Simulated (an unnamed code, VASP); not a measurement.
**C (Diamond) in two plane-wave programs**

One calculation is typed for both programs; each brings its own data sets. How far apart do they land? The cell is taken from a series of runs on this material, whose earlier steps may have relaxed, scaled, displaced or heated it; both programs get it as it stands.

Main program and level: unnamed code; plane waves, with VASP 6.6.1 beside it; PBE0.

**1. Set-up**

It takes space group Fd-3m (No. 227, cubic). Conventional cell: a = 3.567 Å, b = 3.567 Å, c = 3.567 Å, α = 90.00°, β = 90.00°, γ = 90.00°. C has 4 C at 1.54 Å nearest.

**2. The unnamed code: G0W0 gap, PBE0**

Unnamed-code runs on PAW files that the input asks for by source.

Quasiparticle shifts depend on high empty states and on the cores, so they are the hardest test of two PAW sets.

input.yaml reads:

```yaml
crystal:
  lattice:
    - [0.0, 1.78337, 1.78337]
    - [1.78337, 0.0, 1.78337]
    - [1.78337, 1.78337, 0.0]
  atoms:
    - { symbol: C, position: [0.0, 0.0, 0.0] }
    - { symbol: C, position: [0.25, 0.25, 0.25] }
kpoints:
  mp_grid: { grid: [12, 12, 12] }
hamiltonian:
  xc: pbe0
  pseudopotentials: { kind: paw, source: dft }
scf:
  occupations: { method: fixed }
gw:
  n_empty_bands: 101
  ecut_chi: 250
  qp_bands: [v2, c2]
  qp_kpoints: band_edges
  screening: { model: contour_deformation }
```

On the command line:

```bash
$ dft run input.yaml --threads 4 --pin off --max-ram 138240MiB --backend cuda --events-out ev --progress --plain --runs-dir out --devices 1 --max-vram 26GiB
```

Numbers of over 12 decimals in the logs are rounded to 6 here.

The log of the run:

```text
GPUs: using 1 of 1 available (devices: 1).
Engine: dft, x86_64-unknown-linux-gnu
Pseudopotentials: kind: paw
Pseudopotential: C, paw, valence charge 4, recommended cutoff 820 eV (normal), C.paw
Functional definition: PBE0
  parameter a = 0.25
  parameter kappa = 0.804
  parameter beta = 0.066725
  exchange = (1 - a)*pbe_x(kappa = kappa, mu = beta*pi^2/3) + a*exact_x
  correlation = pbe_c(beta = beta)
davidson cushion auto → on  (no smearing: the cushion is to keep the highest requested band from converging to the state above it; pin scf.eigensolver.cushion to override)
device memory: the entry about to start is reckoned to put 0.8 GiB on a device that reports 49.4 GiB free (of which the cap on the GPU budget leaves the run 26.0 GiB)
GPU FFT provider: cuFFT
GPU libraries: cuBLAS 13.8.2, cuFFT 12.4.0, cuSOLVER 12.3.4
Crystal: 2 atoms, lattice volume = 11.344 Å³
Basis set: ecut = 820 eV, 609 PW (Γ)
Bands: 8, of which v1, the nominal top of the filled ones, is band 4 counted from 1 (3 counted from 0)
Symmetry: 48 space group operations
Space group: Fd-3m (ITA 227), of the structure as read, at distance tolerance 2.2e-5 Å
k-points: 72 of 1728
Non-local potential: C, projectors of the file, l = 0: 2, l = 1: 2
PAW form: soft (Blöchl's): semilocal exchange-correlation on the pseudo side does not see the compensation charge
PAW frozen core: C, regenerated for the run's functional, and the local potential with it (the file was generated under x = pbe(κ = 0.804, μ = 0.219515), c = pbe(β = 0.066725))
PAW one-centre angular grid: C, 110 points (default); XC on 64 Gauss nodes
Initial density: superposition of atomic densities (chi_scale 0.1, normalization cell)
Initial wavefunctions: pseudopotential atomic-orbital guess
GPU buffer pool allocated for 13824 grid points (all kernels)
GPU transforms: local potential and band sums: pruned to the plane-wave sphere, on 24×24×24
Functional: x = pbe(κ = 0.804, μ = 0.219515), c = pbe(β = 0.066725), warm-up for x = 0.75 pbe(κ = 0.804, μ = 0.219515) + 0.25 exact, c = pbe(β = 0.066725)
SCF iter   1: F=—  HF=-502.225226 eV  |F-HF|=—  |Δ(HF+E_count)|=         —  Δρ=1.41e-1  dr2=1.59e0  ethr=1.00e-1  ⟨swp⟩=3.8  Hψ=2135  notcnv=0
preconditioner: auto → none  [insulator: Δε(μ)=4.829 eV  Ē_g=19.617 eV  n_scr=0 (ndim 8)  ℏωp=31.2 eV  f_vac=0.000]
SCF iter   2: F=—  HF=-501.676233 eV  |F-HF|=—  |Δ(HF+E_count)|=   5.49e-1  Δρ=5.50e-2  dr2=2.18e-1  ethr=1.98e-2  ⟨swp⟩=2.0  Hψ=1440  notcnv=0
iter 3 solved again at ethr=1.94e-5 eV; its pass at ethr=2.73e-3 eV (dr2=1.55e-3 eV) is discarded
SCF iter   3: F=-501.616595 eV  HF=-501.616358 eV  |F-HF|=2.36e-4  |Δ(HF+E_count)|=   5.99e-2  Δρ=6.93e-3  dr2=1.70e-3  ethr=1.94e-5  ⟨swp⟩=3.0  Hψ=3360  notcnv=0
SCF 1 stopped early in 3 iterations: F = -501.616595 eV  dr2 = 1.70e-3
  greatest PAW one-centre occupation: 0.371 electrons in one spin orbital (limit 2), on the C atom at site 1 (counted from 0), in its partial waves of l = 0
device memory: the entry about to start is reckoned to put 1.7 GiB on a device that reports 49.4 GiB free (of which the cap on the GPU budget leaves the run 26.0 GiB)
GPU FFT provider: cuFFT
GPU libraries: cuBLAS 13.8.2, cuFFT 12.4.0, cuSOLVER 12.3.4
Initial density: handed on by an earlier stage of this run
Initial wavefunctions: those handed on with the density
GPU buffer pool allocated for 13824 grid points (all kernels)
GPU transforms: local potential and band sums: pruned to the plane-wave sphere, on 24×24×24
Functional: x = 0.75 pbe(κ = 0.804, μ = 0.219515) + 0.25 exact, c = pbe(β = 0.066725)
Exchange kernel: α = 0.2500, full range, Wigner–Seitz truncation, v(0) = 25202.5338 eV·Å³, q-mesh 12×12×12, nearest image of the exchange supercell L = 30.26 Å, pair-density grid 20×20×20, without the augmentation charges, whose exchange is taken in its separable form by FFT convolution over the k-point mesh (the finest that the files' search goes to), smooth part of the exact exchange by density-matrix convolution in up to 4.41 GiB of GPU memory as planned if the GPU has room (build and FFT work areas not counted)
Frozen-core exchange: fock
SCF iter   1: F=—  HF=-501.880399 eV  |F-HF|=—  |Δ(HF+E_count)|=         —  Δρ=1.59e-2  dr2=9.95e-3  ethr=2.13e-4  ⟨swp⟩=4.1  Hψ=2333  notcnv=0
preconditioner: auto → none  [insulator: Δε(μ)=5.988 eV  Ē_g=23.022 eV  n_scr=0 (ndim 8)  ℏωp=31.2 eV  f_vac=0.000]
SCF iter   2: F=—  HF=-501.876932 eV  |F-HF|=—  |Δ(HF+E_count)|=   3.47e-3  Δρ=7.38e-3  dr2=1.99e-3  ethr=1.13e-4  ⟨swp⟩=2.0  Hψ=1440  notcnv=0
SCF iter   3: F=—  HF=-501.878681 eV  |F-HF|=—  |Δ(HF+E_count)|=   1.75e-3  Δρ=1.76e-3  dr2=1.14e-4  ethr=2.28e-5  ⟨swp⟩=2.4  Hψ=1477  notcnv=0
SCF iter   4: F=—  HF=-501.878642 eV  |F-HF|=—  |Δ(HF+E_count)|=   3.88e-5  Δρ=2.96e-4  dr2=4.86e-6  ethr=1.30e-6  ⟨swp⟩=2.4  Hψ=1487  notcnv=0
[...]
gw.qp_kpoints: band_edges: 24 of 72 stored k-points solved, in 1 pass; an edge of the gap read off the rows below is read off those points alone
    valence top: of the k-points left out ik 8 came nearest to being solved in a further pass, in band 4 (counted from 1, as in the quasiparticle table): it holds the edge there only if its correction is more favourable than any solved in that band by at least 0.971 eV; those differ by 0.097 eV
    conduction bottom: of the k-points left out ik 40 came nearest to being solved in a further pass, in band 5 (counted from 1, as in the quasiparticle table): it holds the edge there only if its correction is more favourable than any solved in that band by at least 0.560 eV; those differ by 0.286 eV
    ik  band        ε_KS         Σx   Σc(E_QP)       V_xc       Z   E_QP_lin       E_QP  E_QP is
     0     3     12.3784   -20.1381     1.2934   -18.6539  0.8516    12.1875    12.1876  root
     0     4     12.3784   -20.1381     1.2934   -18.6539  0.8516    12.1875    12.1876  root
     0     5     20.0775   -10.1407    -4.8958   -15.1288  0.8520    20.1699    20.1698  root
     0     6     20.0775   -10.1407    -4.8958   -15.1288  0.8520    20.1699    20.1698  root
     1     3     12.0333   -20.1283     1.3647   -18.5817  0.8509    11.8514    11.8515  root
     1     4     12.0333   -20.1283     1.3647   -18.5817  0.8509    11.8514    11.8515  root
     1     5     20.5356   -10.1133    -5.0046   -15.2005  0.8506    20.6182    20.6182  root
     1     6     20.5356   -10.1133    -5.0046   -15.2005  0.8506    20.6182    20.6182  root
     2     3     11.2674   -20.2162     1.5586   -18.4877  0.8491    11.0974    11.0975  root
     2     4     11.2674   -20.2162     1.5586   -18.4877  0.8491    11.0974    11.0975  root
     2     5     21.5423    -9.9213    -5.2692   -15.2580  0.8474    21.6099    21.6099  root
     2     6     21.5423    -9.9213    -5.2692   -15.2580  0.8474    21.6099    21.6099  root
     3     3     10.4652   -20.4081     1.7891   -18.4537  0.8469    10.2998    10.2999  root
     3     4     10.4652   -20.4081     1.7891   -18.4537  0.8469    10.2998    10.2999  root
     3     5     22.4764    -9.5620    -5.5109   -15.1283  0.8451    22.5318    22.5318  root
     3     6     22.4764    -9.5620    -5.5109   -15.1283  0.8451    22.5318    22.5318  root
     4     3      9.8246   -20.6056     1.9818   -18.4584  0.8450     9.6591     9.6592  root
     4     4      9.8246   -20.6056     1.9818   -18.4584  0.8450     9.6591     9.6592  root
     4     5     22.9882    -9.1701    -5.6104   -14.8241  0.8454    23.0318    23.0318  root
     4     6     22.9882    -9.1701    -5.6104   -14.8241  0.8454    23.0318    23.0318  root
     5     3      9.4228   -20.7436     2.1043   -18.4727  0.8437     9.2561     9.2562  root
     5     4      9.4228   -20.7436     2.1043   -18.4727  0.8437     9.2561     9.2562  root
     5     5     23.1384    -8.8944    -5.6112   -14.5397  0.8468    23.1725    23.1725  root
     5     6     23.1384    -8.8944    -5.6112   -14.5397  0.8468    23.1725    23.1725  root
[...]
70     3      3.8431   -20.8908     3.3441   -17.4147  0.8233     3.7110     3.7112  root
    70     4      3.8431   -20.8908     3.3441   -17.4147  0.8233     3.7110     3.7112  root
    70     5     22.7709    -8.4397    -5.4853   -13.7735  0.8515    22.6194    22.6193  root
    70     6     22.7709    -8.4397    -5.4853   -13.7735  0.8515    22.6194    22.6193  root
    71     3      3.2916   -20.7317     3.4507   -17.1644  0.8204     3.1749     3.1750  root
    71     4      3.2916   -20.7317     3.4507   -17.1644  0.8204     3.1749     3.1750  root
    71     5     25.3090    -7.5585    -5.8707   -13.2863  0.8452    25.1661    25.1660  root
    71     6     25.3090    -7.5585    -5.8707   -13.2863  0.8452    25.1661    25.1660  root
```

Run time: 2.1 min. Hardware: 1 × NVIDIA H100 80GB HBM3 (shared by up to 3 runs) with 4 threads of AMD EPYC 7R13 (Zen 3), shared host; peak memory 2 GiB.

In the SCF lines HF is the Harris–Foulkes energy and dr2 the Hartree energy of the density residual, in eV; the loop may stop once dr2 is under the threshold and the program's other checks hold. Hψ counts applications of the Hamiltonian.

(Part 1 of 2 ends here.)

[Lines on the potential files, build, host, timing and source positions are cut from VASP's logs without a mark.]

[Logs are printed without paths, hosts, clocks, repeated set-up lines and the standing remarks that a program may print on its own settings, such as how far it seeks lower states.]

[Hosts, paths, dates, database ids (printed as entryN), source tags and the programs' standing remarks are cut or masked in the printed files.]

[VASP runs that did not converge can be left out without a line of their own.]
